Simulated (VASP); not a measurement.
# CuNiAu (P3m1) in VASP: notebook

Aim: see how the results for CuNiAu move with the level of theory and the settings. Levels: PBE, PBE+D3(BJ). Tasks: single point.

Everything below comes from runs of VASP 6.6.1. Logs are shortened: lines on timing, memory, paths and dates and some standing lists are left out, and cuts for length are marked.

### Step 1. Starting point

It takes space group P3m1 (No. 156, trigonal). The conventional cell has a = 2.746 Å, b = 2.746 Å, c = 6.341 Å, α = 90.00°, β = 90.00°, γ = 120.00°. Cu (site symmetry 3m) has 3 Ni at 2.48 Å and 3 Au at 2.74 Å and 6 Cu at 2.75 Å as nearest neighbours. Around Ni (site symmetry 3m) lie 3 Cu at 2.48 Å and 3 Au at 2.71 Å and 6 Ni at 2.75 Å. Around Au (site symmetry 3m) lie 3 Ni at 2.71 Å and 3 Cu at 2.74 Å and 6 Au at 2.75 Å.

The cell comes from a database or a generator and needn't be the stable form of this composition.

### Step 2. Single point, PBE, collinear spin, typed start

File INCAR:

```
PREC = Accurate
ENCUT = 520
EDIFF = 1E-6
ISMEAR = 0
SIGMA = 0.1
LREAL = False
LASPH = True
NELM = 150
ALGO = Normal
ISIF = 2
LWAVE = False
LCHARG = False
ISPIN = 2
MAGMOM = 0 2 0
LORBIT = 11
LMAXMIX = 4
GGA = PE
NBANDS = 27
```

File KPOINTS:

```
regular mesh
0
Gamma
  6 6 2
```

File POSCAR:

```
CuNiAu
1.0
    2.7458229106      0.0000000000      0.0000000000
   -1.3729114553      2.3779523948      0.0000000000
    0.0000000000      0.0000000000      6.3409791168
Cu Ni Au
1 1 1
Direct
    0.0000000000      0.0000000000      0.3509230000
    0.6666666700      0.3333333300      0.6512210000
    0.3333333300      0.6666666700      0.9978560000
```

Potentials or basis: VASP PAW PBE potentials, release 64 (Cu, Ni, Au).

The run is started by

```console
cat potpaw_PBE.64/Cu/POTCAR potpaw_PBE.64/Ni/POTCAR potpaw_PBE.64/Au/POTCAR > POTCAR
mpirun -np 1 vasp_std > vasp.out
```

OUTCAR:

```text
PREC = Accurate
   ENCUT = 520
   EDIFF = 1E-6
   ISMEAR = 0
   LREAL = False
   LASPH = True
   NELM = 150
   ISIF = 2
   ISPIN = 2
   LORBIT = 11
   GGA = PE

 ion  position               nearest neighbor table
   1  0.000  0.000  0.351-   2 2.48   2 2.48   2 2.48   3 2.74   3 2.74   3 2.74
   2  0.667  0.333  0.651-   1 2.48   1 2.48   1 2.48   3 2.71   3 2.71   3 2.71
   3  0.333  0.667  0.998-   2 2.71   2 2.71   2 2.71   1 2.74   1 2.74   1 2.74

  LATTYP: Found a hexagonal cell.
 ALAT       =     2.7458229106
 C/A-ratio  =     2.3093183076

  Lattice vectors:

 A1 = (   2.7458229106,   0.0000000000,   0.0000000000)
 A2 = (  -1.3729114553,   2.3779523948,   0.0000000000)
 A3 = (   0.0000000000,   0.0000000000,   6.3409791168)

Analysis of symmetry for initial positions (statically):
=====================================================================
 Subroutine PRICEL returns:
 Original cell was already a primitive cell.

 Routine SETGRP: Setting up the symmetry group for a
 hexagonal supercell.

 Subroutine GETGRP returns: Found  6 space group operations
 (whereof  6 operations were pure point group operations)
 out of a pool of 24 trial point group operations.

The static configuration has the point symmetry C_3v.

Analysis of symmetry for dynamics (positions and initial velocities):
=====================================================================
 Subroutine PRICEL returns:
 Original cell was already a primitive cell.

 Routine SETGRP: Setting up the symmetry group for a
 hexagonal supercell.

 Subroutine GETGRP returns: Found  6 space group operations
 (whereof  6 operations were pure point group operations)
 out of a pool of 24 trial point group operations.

The dynamic configuration has the point symmetry C_3v.

Analysis of structural, dynamic, and magnetic symmetry:
=====================================================================
 Subroutine PRICEL returns:
 Original cell was already a primitive cell.

 Routine SETGRP: Setting up the symmetry group for a
 hexagonal supercell.

 Subroutine GETGRP returns: Found  6 space group operations
 (whereof  6 operations were pure point group operations)
 out of a pool of 24 trial point group operations.

The overall configuration has the point symmetry C_3v.

 Subroutine INISYM returns: Found  6 space group operations
 (whereof  6 operations are pure point group operations),
 and found     1 'primitive' translations

----------------------------------------------------------------------------------------

                                     Primitive cell

  volume of cell :      41.4030

  direct lattice vectors                    reciprocal lattice vectors
     2.745822911  0.000000000  0.000000000     0.364189546  0.210264933  0.000000000
    -1.372911455  2.377952395  0.000000000     0.000000000  0.420529865  0.000000000
     0.000000000  0.000000000  6.340979117     0.000000000  0.000000000  0.157704352

  length of vectors
     2.745822911  2.745822911  6.340979117     0.420529865  0.420529865  0.157704352

  position of ions in fractional coordinates (direct lattice)
     0.000000000  0.000000000  0.350923000
     0.666666670  0.333333330  0.651221000
     0.333333330  0.666666670  0.997856000

  ion indices of the primitive-cell ions
   primitive index   ion index
                 1           1
                 2           2
                 3           3

----------------------------------------------------------------------------------------

 KPOINTS: regular mesh

Automatic generation of k-mesh.
 Grid dimensions read from file:
 generate k-points for:    6    6    2

 Generating k-lattice:

  Cartesian coordinates                     Fractional coordinates (reciprocal lattice)
     0.060698258  0.035044155  0.000000000     0.166666667  0.000000000  0.000000000
     0.000000000  0.070088311  0.000000000     0.000000000  0.166666667  0.000000000
     0.000000000  0.000000000  0.078852176     0.000000000  0.000000000  0.500000000

  Length of vectors
     0.070088311  0.070088311  0.078852176

  Shift w.r.t. Gamma in fractional coordinates (k-lattice)
     0.000000000  0.000000000  0.000000000

 Subroutine IBZKPT returns following result:
 ===========================================

 Found     14 irreducible k-points:

 Following reciprocal coordinates:
            Coordinates               Weight
  0.000000  0.000000  0.000000      1.000000
  0.166667  0.000000  0.000000      6.000000
  0.333333  0.000000  0.000000      6.000000
  0.500000 -0.000000  0.000000      3.000000
  0.166667  0.166667  0.000000      6.000000
  0.333333  0.166667  0.000000     12.000000
  0.333333  0.333333  0.000000      2.000000
  0.000000  0.000000  0.500000      1.000000
  0.166667  0.000000  0.500000      6.000000
  0.333333  0.000000  0.500000      6.000000
  0.500000 -0.000000  0.500000      3.000000
  0.166667  0.166667  0.500000      6.000000
  0.333333  0.166667  0.500000     12.000000
  0.333333  0.333333  0.500000      2.000000
   k-points           NKPTS =     14   k-points in BZ     NKDIM =     14   number of bands    NBANDS=     27
   number of dos      NEDOS =    301   number of ions     NIONS =      3
   total plane-waves  NPLWV =  19200
   dimension x,y,z NGX =    20 NGY =   20 NGZ =   48
   dimension x,y,z NGXF=    40 NGYF=   40 NGZF=   96
   ions per type =               1   1   1
   NGX,Y,Z   is equivalent  to a cutoff of  12.11, 12.11, 12.58 a.u.
   NGXF,Y,Z  is equivalent  to a cutoff of  24.22, 24.22, 25.17 a.u.
 SYSTEM =  unknown system
   PREC   = accura    normal or accurate (medium, high low for compatibility)
   ISTART =      0    job   : 0-new  1-cont  2-samecut
   ICHARG =      2    charge: 1-file 2-atom 10-const
   ISPIN  =      2    spin polarized calculation?
   LNONCOLLINEAR =      F non collinear calculations
   LSORBIT =      F    spin-orbit coupling
   LASPH  =      T    aspherical Exc in radial PAW
   ENCUT  =  520.0 eV  38.22 Ry    6.18 a.u.   5.11  5.11 11.79*2*pi/ulx,y,z
   NELM   =    150;   NELMIN=  2; NELMDL= -5     # of ELM steps
   EDIFF  = 0.1E-05   stopping-criterion for ELM
   LREAL  =      F    real-space projection
   EDIFFG = 0.1E-04   stopping-criterion for IOM
   NSW    =      0    number of steps for IOM
   IBRION =     -1    ionic relax: 0-MD 1-quasi-New 2-CG
   NFREE  =      0    steps in history (QN), initial steepest desc. (CG)
   ISIF   =      2    stress and relaxation
   ISYM   =      2    0-nonsym 1-usesym 2-fastsym
   POTIM  = 0.5000    time-step for ionic-motion
   TEBEG  =    0.0;   TEEND  =   0.0 temperature during run
   PSTRESS=    0.0 pullay stress
   NELECT =      32.0000    total number of electrons
   NUPDOWN=      -1.0000    fix difference up-down
   EMIN   =  10.00;   EMAX   =-10.00  energy-range for DOS
   EFERMI =   0.00;   METHOD = LEGACY
   ISMEAR =     0;   SIGMA  =   0.10  broadening in eV -4-tet -1-fermi 0-gaus
   EFERMI_NEDOS =   21; number of points for ismear=-14 and -15
   IALGO  =     38    algorithm
   IMIX   =      4    mixing-type and parameters
     AMIX     =   0.40;   BMIX     =  1.00
     AMIX_MAG =   1.60;   BMIX_MAG =  1.00
  volume/ion in A,a.u.               =      13.80        93.13
  Fermi-wavevector in a.u.,A,eV,Ry     =   1.502384  2.839093 30.710477  2.257156
  Thomas-Fermi vector in A             =   2.613631
   LORBIT       =     11    0 simple, 1 ext, 2 COOP (PROOUT), +10 PAW based schemes
   GGA     = PE    functional components
   LHFCALC =     F    Hartree Fock is set to
   AEXX    =    0.0000 exact exchange contribution
   IVDW    =     0    specifies the selected vdW correction
   LEPSILON=     F    determine dielectric tensor
   LRPA    =     F    only Hartree local field effects (RPA)
 spin polarized calculation
 Gauss-broadening in eV      SIGMA  =   0.10
  energy-cutoff  :      520.00
  volume of cell :       41.40
 maximum number of plane-waves:      1134
   NGX = 11   NGY = 11   NGZ = 23

 number of electron      31.9999991 magnetization       0.2335993

 number of electron      31.9999990 magnetization      -0.0012024

 Free energy of the ion-electron system (eV)
  ---------------------------------------------------
  ext. energy  EPLUGINS =         0.00000000
  ---------------------------------------------------
  free energy    TOTEN  =       -12.08305688 eV

  energy without entropy =      -12.07633963  energy(sigma->0) =      -12.07969826

 E-fermi :   8.4559     XC(G=0): -12.6157

 val. band max:        8.4391450803   @ k =   0.1667   0.0000   0.0000
 cond. band min:       8.6828001785   @ k =   0.3333   0.1667   0.5000
 fundamental gap:      0.2436550982
 Fermi energy:         8.4558875475

 spin component 1

 k-point     1 :       0.0000    0.0000    0.0000
  band No.  band energies     occupation
      1      -1.3176      1.00000
      2       1.1233      1.00000
      3       3.2947      1.00000
      4       3.2947      1.00000
      5       3.5926      1.00000
      6       4.6768      1.00000
[... 19 lines left out ...]
     26      28.2613      0.00000
     27      28.2613      0.00000
[... 366 lines left out ...]
      4       3.0887      1.00000
      5       3.6600      1.00000
      6       5.1870      1.00000
[... 19 lines left out ...]
     26      20.9597      0.00000
     27      20.9780      0.00000
 Fermi energy:         8.4558875475

 spin component 2

 k-point     1 :       0.0000    0.0000    0.0000
  band No.  band energies     occupation
      1      -1.3176      1.00000
      2       1.1233      1.00000
      3       3.2947      1.00000
      4       3.2947      1.00000
      5       3.5926      1.00000
      6       4.6768      1.00000
[... 19 lines left out ...]
     26      28.2612      0.00000
     27      28.2612      0.00000
[... 367 lines left out ...]
      5       3.6599      1.00000
      6       5.1868      1.00000
[... 19 lines left out ...]
     26      20.9596      0.00000
     27      20.9779      0.00000

------------------------ aborting loop because EDIFF is reached ----------------------------------------

  FORCE on cell =-STRESS in cart. coord.  units (eV):
  Direction    XX          YY          ZZ          XY          YZ          ZX
  --------------------------------------------------------------------------------------
  -------------------------------------------------------------------------------------
  Total       -0.0652604     -0.0652604      0.5737349      0.0000000      0.0000000      0.0000000
  in kB       -2.5253893     -2.5253893     22.2018852      0.0000000      0.0000000      0.0000000
  external PRESSURE =       5.7170355 kB  Pullay stress =       0.0000000 kB

 VOLUME and BASIS-vectors are now :
 -----------------------------------------------------------------------------
  energy-cutoff  :      520.00
  volume of cell :       41.40
      direct lattice vectors                 reciprocal lattice vectors
     2.745822911  0.000000000  0.000000000     0.364189546  0.210264933  0.000000000
    -1.372911455  2.377952395  0.000000000     0.000000000  0.420529865  0.000000000
     0.000000000  0.000000000  6.340979117     0.000000000  0.000000000  0.157704352

 POSITION                                       TOTAL-FORCE (eV/Angst)
 -----------------------------------------------------------------------------------
      0.00000      0.00000      2.22520        -0.000000      0.000000      0.035287
      1.37291      0.79265      4.12938        -0.000000      0.000000      0.027170
     -0.00000      1.58530      6.32738         0.000000     -0.000000     -0.062457
 -----------------------------------------------------------------------------------
    total drift:                                0.000005     -0.000003      0.001359

  FREE ENERGIE OF THE ION-ELECTRON SYSTEM (eV)
  ---------------------------------------------------
  free  energy   TOTEN  =       -12.0830568820 eV

  energy  without entropy=      -12.0763396309  energy(sigma->0) =      -12.07969826

 total charge

# of ion       s       p       d       tot
------------------------------------------
    1        0.412   0.326   9.184   9.922
    2        0.412   0.354   8.359   9.125
    3        0.602   0.454   8.717   9.773
--------------------------------------------------
tot          1.426   1.134  26.259  28.820

 magnetization (x)

# of ion       s       p       d       tot
------------------------------------------
    1        0.000   0.000  -0.000   0.000
    2        0.000   0.000  -0.001  -0.001
    3        0.000   0.000   0.000   0.000
--------------------------------------------------
tot          0.000   0.000  -0.001  -0.001
```

Wall time 29 s (1 thread of Intel Xeon Platinum 8488C (Sapphire Rapids), shared host); peak memory 0.18 GiB.

Results:

* Free energy: -12.0831 eV
* Pressure: 0.6 GPa
* Largest force: 0.062 eV/Å
* Band gap on the k mesh: none (metal or under the smearing width)
* Net moment: 0.00 μB per cell
* Valence electrons inside the program's atomic spheres: Cu 9.92; Ni 9.12; Au 9.77

Forces in eV/Å, atoms in the order of the input:
```
Cu   0.000  0.000  0.035
Ni   0.000  0.000  0.027
Au   0.000  0.000 -0.062
```

Stress tensor (GPa, compression positive):
```
-0.25  0.00  0.00
 0.00 -0.25  0.00
 0.00  0.00  2.22
```

Caveat: the k mesh is coarse (spacing up to 0.50 Å⁻¹), so the values aren't converged; the starting moments collapsed, and a magnetic state may lie lower.

(Continued in part 2 of 2.)
